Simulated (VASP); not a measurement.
# AlNi under strain

How does the pressure of AlNi answer to a change of volume? The bands are shown for each cell. All runs use PBEsol. Left out of this account: 1 further run (self-consistent run: a reference on another mesh). The start is a cell from a database of measured crystal structures.

Program: VASP 6.6.1. Level of theory: PBEsol, spin-polarised from a ferromagnetic start (one magnetic atom a cell); plane waves and PAW (Al, Ni). Results are calculated unless marked as measured.

The database entry behind the starting cell differs from later determinations by our own check (about 0.2 % short), so it need not match the best structure at ambient conditions.

## Step 1: Set-up

Symmetry: Pm-3m, No. 221, cubic system. The conventional cell has a = 2.881 Å, b = 2.881 Å, c = 2.881 Å, α = 90.00°, β = 90.00°, γ = 90.00°. Nearest to Al lie 8 Ni at 2.50 Å. Nearest to Ni lie 8 Al at 2.50 Å. Farther neighbours are not listed.

## Step 2: Bands, cell as listed

The mesh alone shows little of the dispersion and can miss band extrema, so KPOINTS_OPT adds a path through the symmetry points after the self-consistent cycle. PBEsol restores the gradient expansion of exchange and is tuned for the cells of solids.

The input, INCAR:

```
SYSTEM = AlNi
PREC = Accurate
ENCUT = 400
EDIFF = 1E-06
NELM = 100
ISMEAR = -1
SIGMA = 0.05
LREAL = .FALSE.
ALGO = Normal
GGA = PS
NBANDS = 20
ISPIN = 2
MAGMOM = 0 1
LASPH = .TRUE.
LMAXMIX = 4
LORBIT = 11
LWAVE = .FALSE.
LCHARG = .FALSE.
KPAR = 2
```

The input, POSCAR:

```
AlNi
1.0
    2.8810000000      0.0000000000      0.0000000000
    0.0000000000      2.8810000000      0.0000000000
    0.0000000000      0.0000000000      2.8810000000
Al Ni
1 1
Direct
    0.0000000000      0.0000000000      0.0000000000
    0.5000000000      0.5000000000      0.5000000000
```

The input, KPOINTS:

```
Automatic mesh
0
Gamma
13 13 13
0 0 0
```

The input, KPOINTS_OPT:

```
Line mode
16
Line-mode
Reciprocal
  0.00000000   0.00000000   0.00000000 GAMMA
  0.00000000   0.50000000   0.00000000 X

  0.00000000   0.50000000   0.00000000 X
  0.50000000   0.50000000   0.00000000 M

  0.50000000   0.50000000   0.00000000 M
  0.00000000   0.00000000   0.00000000 GAMMA

  0.00000000   0.00000000   0.00000000 GAMMA
  0.50000000   0.50000000   0.50000000 R

  0.50000000   0.50000000   0.50000000 R
  0.00000000   0.50000000   0.00000000 X

  0.50000000   0.50000000   0.00000000 M
  0.50000000   0.50000000   0.50000000 R
```

PAW data sets: Al and Ni (PBE family, release 64).

Launch:

```
$ mpirun -np 2 vasp_std
```

The log of the run:

```text
[banner, memory and clock lines left out]
running    2 mpi-ranks, on    1 nodes
 distrk:  each k-point on    1 cores,    2 groups
 distr:  one band on    1 cores,    1 groups

 POSCAR found type information on POSCAR AlNi
 POSCAR found :  2 types and       2 ions
|                                                                             |
|               ----> ADVICE to this user running VASP <----                  |
|                                                                             |
|     You enforced a specific xc type in the INCAR file but a different       |
|     [... a line on the potential file left out ...]
|     I HOPE YOU KNOW WHAT YOU ARE DOING!                                     |
|                                                                             |

 LDA part: xc-table for (Slater+PW92), standard interpolation
 POSCAR, INCAR and KPOINTS ok, starting setup
 FFT: planning ... GRIDC
 FFT: planning ... GRID_SOFT
 FFT: planning ... GRID
 WAVECAR not read
 entering main loop
       N       E                     dE             d eps       ncg     rms          rms(c)
DAV:   1     0.414527191857E+02    0.41453E+02   -0.42045E+03  7000   0.581E+02
DAV:   2    -0.105786405125E+02   -0.52031E+02   -0.45379E+02  7196   0.136E+02
DAV:   3    -0.131341064482E+02   -0.25555E+01   -0.25003E+01  7952   0.314E+01
DAV:   4    -0.131633030707E+02   -0.29197E-01   -0.29177E-01  7876   0.305E+00
DAV:   5    -0.131639128702E+02   -0.60980E-03   -0.60977E-03  7952   0.464E-01    0.132E+01
DAV:   6    -0.155680897685E+02   -0.24042E+01   -0.45719E+01  8044   0.724E+01    0.175E+01
DAV:   7    -0.116250703610E+02    0.39430E+01   -0.13316E+01  7776   0.419E+01    0.177E+00
DAV:   8    -0.116039830631E+02    0.21087E-01   -0.31065E-01  9216   0.494E+00    0.105E+00
DAV:   9    -0.115894056493E+02    0.14577E-01   -0.33485E-02  8480   0.156E+00    0.568E-01
DAV:  10    -0.115896343569E+02   -0.22871E-03   -0.10405E-03  9564   0.261E-01    0.177E-01
DAV:  11    -0.115895338231E+02    0.10053E-03   -0.87426E-04  9252   0.220E-01    0.823E-02
DAV:  12    -0.115895746927E+02   -0.40870E-04   -0.11910E-04  9048   0.846E-02    0.424E-02
DAV:  13    -0.115895699196E+02    0.47730E-05   -0.11056E-05  9216   0.351E-02    0.140E-02
DAV:  14    -0.115895694795E+02    0.44015E-06   -0.19835E-06  4792   0.145E-02
   1 F= -.11589569E+02 E0= -.11587151E+02  d E =-.483620E-02  mag=    -0.0002
 Start KPOINTS_OPT (optional k-point list driver)
k-point batch [1-84\96]
       N       E                     dE             ncg
DAV:   1     0.116231580758E+05   -0.17670E+05     6952
DAV:   2     0.727437996345E+04   -0.43488E+04     7188
DAV:   3     0.705236733854E+04   -0.22201E+03     8116
DAV:   4     0.704981363194E+04   -0.25537E+01     8156
DAV:   5     0.704976059014E+04   -0.53042E-01     8176
DAV:   6     0.704975872135E+04   -0.18688E-02     8816
DAV:   7     0.704975866087E+04   -0.60487E-04     8052
DAV:   8     0.704975865878E+04   -0.20867E-05     6372
DAV:   9     0.704975865848E+04   -0.29829E-06     5140
k-point batch [85-96\96]
       N       E                     dE             ncg
DAV:   1     0.299799807459E+05   -0.50105E+04      976
DAV:   2     0.293966861841E+05   -0.58329E+03     1048
DAV:   3     0.293697242405E+05   -0.26962E+02     1276
DAV:   4     0.293694299351E+05   -0.29431E+00     1188
DAV:   5     0.293694235552E+05   -0.63799E-02     1244
DAV:   6     0.293694233110E+05   -0.24418E-03     1272
DAV:   7     0.293694233025E+05   -0.85413E-05     1228
DAV:   8     0.293694233022E+05   -0.32037E-06      916
```

Elapsed: 53 s, on 2 MPI ranks of AMD EPYC 7R43, shared host; peak memory 0.3 GiB.

Lines that name or quote the potential files are left out of all logs, and their timing lines are given in words.

OUTCAR, selected parts (step 2):

```text
ion  position               nearest neighbor table
   1  0.000  0.000  0.000-   2 2.50   2 2.50   2 2.50   2 2.50   2 2.50   2 2.50   2 2.50   2 2.50

  LATTYP: Found a simple cubic cell.
 ALAT       =     2.8810000000

 Subroutine GETGRP returns: Found 48 space group operations
 (whereof 48 operations were pure point group operations)

The static configuration has the point symmetry O_h .

 Found     84 irreducible k-points:

   k-points           NKPTS =     84   k-points in BZ     NKDIM =     84   number of bands    NBANDS=     20

   dimension x,y,z NGX =    20 NGY =   20 NGZ =   20
   dimension x,y,z NGXF=    40 NGYF=   40 NGZF=   40

   ENCUT  =  400.0 eV  29.40 Ry    5.42 a.u.   4.70  4.70  4.70*2*pi/ulx,y,z

   NELECT =      13.0000    total number of electrons

 k-points in reciprocal lattice and weights: Automatic mesh
   0.00000000  0.00000000  0.00000000       0.000
   0.07692308  0.00000000  0.00000000       0.003
   0.15384615  0.00000000  0.00000000       0.003
   0.23076923  0.00000000  0.00000000       0.003
   0.30769231  0.00000000  0.00000000       0.003
   0.38461538  0.00000000  0.00000000       0.003
   0.46153846  0.00000000  0.00000000       0.003
   0.07692308  0.07692308  0.00000000       0.005
   0.15384615  0.07692308  0.00000000       0.011
[...]
0.46153846  0.46153846  0.38461538       0.011
   0.46153846  0.46153846  0.46153846       0.004

 average (electrostatic) potential at core
       1 -69.8193       2 -81.3272

 E-fermi :   9.8815

 spin component 1
 k-point     1 :       0.0000    0.0000    0.0000
  band No.  band energies     occupation
    ...
      2       6.6620      1.00000
      3       6.6620      1.00000
      4       8.3573      1.00000
      5       8.3573      1.00000
      6       8.3573      1.00000
      7      15.3934      0.00000
      8      15.3934      0.00000
      9      15.3934      0.00000
     10      18.0448      0.00000
     11      18.0448      0.00000
    ...

 k-point     2 :       0.0769    0.0000    0.0000
  band No.  band energies     occupation
    ...
      2       6.6538      1.00000
      3       6.6876      1.00000
      4       8.3101      1.00000
      5       8.3101      1.00000
      6       8.3625      1.00000
      7      14.3030      0.00000
      8      15.5373      0.00000
      9      15.5373      0.00000
     10      18.0514      0.00000
     11      19.0223      0.00000
    ...

 k-point     3 :       0.1538    0.0000    0.0000
  band No.  band energies     occupation
    ...
      2       6.5961      1.00000
      3       6.7595      1.00000
      4       8.1847      1.00000
      5       8.1847      1.00000
      6       8.3765      1.00000
      7      12.5820      0.00000
      8      15.9535      0.00000
      9      15.9535      0.00000
     10      18.0706      0.00000
     11      20.3465      0.00000
    ...

 k-point     4 :       0.2308    0.0000    0.0000
  band No.  band energies     occupation
    ...
      2       6.3755      1.00000
      3       6.8632      1.00000
      4       8.0194      1.00000
      5       8.0194      1.00000
      6       8.3963      1.00000
      7      11.0450      0.00000
      8      16.6057      0.00000
      9      16.6057      0.00000
     10      18.1008      0.00000
     11      21.3436      0.00000
    ...

 k-point     5 :       0.3077    0.0000    0.0000
  band No.  band energies     occupation
    ...
      2       5.8061      1.00000
      3       6.9769      1.00000
      4       7.8567      1.00000
      5       7.8567      1.00000
      6       8.4174      1.00000
      7       9.9773      0.12851
      8      17.4544      0.00000
      9      17.4544      0.00000
     10      18.1384      0.00000
     11      22.1815      0.00000
    ...

 k-point     6 :       0.3846    0.0000    0.0000
  band No.  band energies     occupation
    ...
      3       7.0739      1.00000
      4       7.7299      1.00000
      5       7.7299      1.00000
      6       8.4350      1.00000
      7       9.4501      0.99982
      8      18.1738      0.00000
      9      18.4632      0.00000
     10      18.4632      0.00000
     11      22.5467      0.00000
     12      22.5467      0.00000
    ...

  Total       -0.5300884     -0.5300884     -0.5300884     -0.0000000      0.0000000     -0.0000000
  in kB      -35.5164128    -35.5164128    -35.5164128     -0.0000000      0.0000000     -0.0000000
  external PRESSURE =     -35.5164128 kB  Pullay stress =       0.0000000 kB

  energy-cutoff  :      400.00
  volume of cell :       23.91
      direct lattice vectors                 reciprocal lattice vectors
     2.881000000  0.000000000  0.000000000     0.347101701  0.000000000  0.000000000
     0.000000000  2.881000000  0.000000000     0.000000000  0.347101701  0.000000000
     0.000000000  0.000000000  2.881000000     0.000000000  0.000000000  0.347101701

 POSITION                                       TOTAL-FORCE (eV/Angst)
 -----------------------------------------------------------------------------------
      0.00000      0.00000      0.00000         0.000000      0.000000      0.000000
      1.44050      1.44050      1.44050         0.000000      0.000000      0.000000
 -----------------------------------------------------------------------------------
    total drift:                               -0.000000      0.000000      0.000000

  FREE ENERGIE OF THE ION-ELECTRON SYSTEM (eV)
  ---------------------------------------------------
  free  energy   TOTEN  =       -11.5895694795 eV

  energy  without entropy=      -11.5847332789  energy(sigma->0) =      -11.58715138

 total charge
# of ion       s       p       d       tot
------------------------------------------
    1        0.382   0.413   0.000   0.796
    2        0.480   0.520   8.475   9.475
--------------------------------------------------
tot          0.863   0.933   8.475  10.270

 magnetization (x)
# of ion       s       p       d       tot
------------------------------------------
    1        0.000   0.000   0.000   0.000
    2       -0.000  -0.000   0.000   0.000
--------------------------------------------------
tot          0.000  -0.000   0.000   0.000

[... 6 further parts left out ...]
```

The moments of the start collapse, so the state is non-magnetic; other starts or orders were not tried. The PAW data sets were made with PBE, which is usual practice but a small mismatch for other functionals. At this level the cell is under a tension of 3.6 GPa, so at these settings it is away from equilibrium.

This step gave:

```yaml
scf_cycles: 14
electrons: 13
bands: 20
irreducible_k_points: 84
symmetry_operations: 48
free_energy_toten: -11.59 eV
energy_at_zero_smearing: -11.59 eV
fermi_energy: 9.882 eV
pressure: -3.552 GPa
metallic: yes
```

The spin moment in the PAW sphere vanishes on all atoms.

Both spin channels agree. The electronic bands at the labelled points (eV, zero at the Fermi level; # counts the bands kept):

| point | #3 | #4 | #5 | #6 | #7 | #8 | #9 | #10 |
| --- | --- | --- | --- | --- | --- | --- | --- | --- |
| Γ | -3.22 | -1.52 | -1.52 | -1.52 | 5.51 | 5.51 | 5.51 | 8.16 |
| 0.47 of the way | -3.01 | -1.87 | -1.87 | -1.48 | 1.12 | 6.75 | 6.75 | 8.22 |
| X | -2.74 | -2.23 | -2.23 | -1.44 | -0.63 | 8.32 | 10.01 | 10.01 |
| 0.47 of the way | -2.57 | -2.45 | -2.15 | -1.73 | -0.66 | 5.09 | 5.25 | 11.33 |
| M | -2.86 | -2.86 | -2.06 | -2.06 | -1.00 | 1.48 | 2.52 | 12.30 |
| 0.53 of the way | -3.15 | -2.23 | -1.85 | -1.76 | 1.31 | 2.76 | 7.92 | 9.26 |
| Γ | -3.22 | -1.52 | -1.52 | -1.52 | 5.51 | 5.51 | 5.51 | 8.16 |
| 0.53 of the way | -3.18 | -2.25 | -2.08 | -2.08 | 2.20 | 2.20 | 4.08 | 9.61 |
| R | -4.08 | -0.97 | -0.97 | 2.00 | 2.00 | 2.00 | 3.74 | 4.49 |
| 0.53 of the way | -3.10 | -2.28 | -2.04 | -1.38 | -0.57 | 5.47 | 5.73 | 6.39 |
| X | -2.74 | -2.23 | -2.23 | -1.44 | -0.63 | 8.32 | 10.01 | 10.01 |
| jump to M | -2.86 | -2.86 | -2.06 | -2.06 | -1.00 | 1.48 | 2.52 | 12.30 |
| 0.53 of the way | -3.75 | -2.21 | -0.98 | -0.16 | -0.16 | 1.65 | 2.80 | 7.51 |
| R | -4.08 | -0.97 | -0.97 | 2.00 | 2.00 | 2.00 | 3.74 | 4.49 |

Of the projections kept (Al, Ni), the largest for each band there; the rest of the weight can lie on other orbitals:

| point | #3 | #4 | #5 | #6 | #7 | #8 | #9 | #10 |
| --- | --- | --- | --- | --- | --- | --- | --- | --- |
| Γ | Ni 1.00 | Ni 1.00 | Ni 1.00 | Ni 1.00 | Al 0.51 | Al 0.51 | Al 0.51 | Ni 1.00 |
| X | Ni 1.00 | Ni 0.98 | Ni 0.98 | Ni 1.00 | Ni 0.98 | - | Ni 1.00 | Ni 1.00 |
| M | Ni 0.59 | Ni 0.59 | Ni 1.00 | Ni 1.00 | Ni 1.00 | Ni 1.00 | Ni 0.72 | Al 1.00 |
| Γ | Ni 1.00 | Ni 1.00 | Ni 1.00 | Ni 1.00 | Al 0.51 | Al 0.51 | Al 0.51 | Ni 1.00 |
| R | Ni 0.89 | Ni 1.00 | Ni 1.00 | Ni 1.00 | Ni 1.00 | Ni 1.00 | Al 1.00 | Ni 0.68 |
| X | Ni 1.00 | Ni 0.98 | Ni 0.98 | Ni 1.00 | Ni 0.98 | - | Ni 1.00 | Ni 1.00 |

The electronic bands as a text plot (rows in eV, shown from -8.0 to 4.5 only):

```
    4.2 |           *           *   * ****         *
    3.7 | *          *         **    *    *********             *
    3.2 |            *   *    **      *                       **
    2.7 |  *          ***   ***        *         *        ****
    2.1 |             *   **            *********               *
    1.6 |              ***                    **          ******
    1.1 |   *                *                  *              *
    0.6 |                   *                *   *            *
    0.1 |    *             *                                 *
   -0.5 |     *******     *                 *     ********
   -1.0 |            *****                   ***** *      *******
   -1.5 |***********          *******      **    *  ****** *  **
   -2.0 |   ********************     ******       *********  *
   -2.5 |      **************                       ******  *
   -3.1 |******        *******************          **    **
   -3.6 |   *          **  **             **      **        **
   -4.1 |    *        *  **                 ********          ***
   -4.6 |     *      *                      *    *           **
   -5.1 |              **                  *      ****    ***
   -5.7 |      *    ***  *                *         *
   -6.2 |          **                                ***
   -6.7 |       ****      *                           ****
   -7.2 |                  *             *
   -7.7 |      *
         Γ      X      M          Γ            R        X|M     R
```

There is no gap at this level.

(Part 1 of 5 ends here.)

[Lines on the potential files, build, host, timing and source positions are cut from VASP's logs without a mark.]

[Logs are printed without paths, hosts, clocks, repeated set-up lines and the standing remarks that a program may print on its own settings, such as how far it seeks lower states.]

[Hosts, paths, dates, database ids (printed as entryN), source tags and the programs' standing remarks are cut or masked in the printed files.]

[A measured line is paired with the nearest computed mode of its activity, which favours agreement.]

[In band tables of VASP the shares of atoms and orbitals are scaled to a sum of 1 inside the atoms' spheres.]
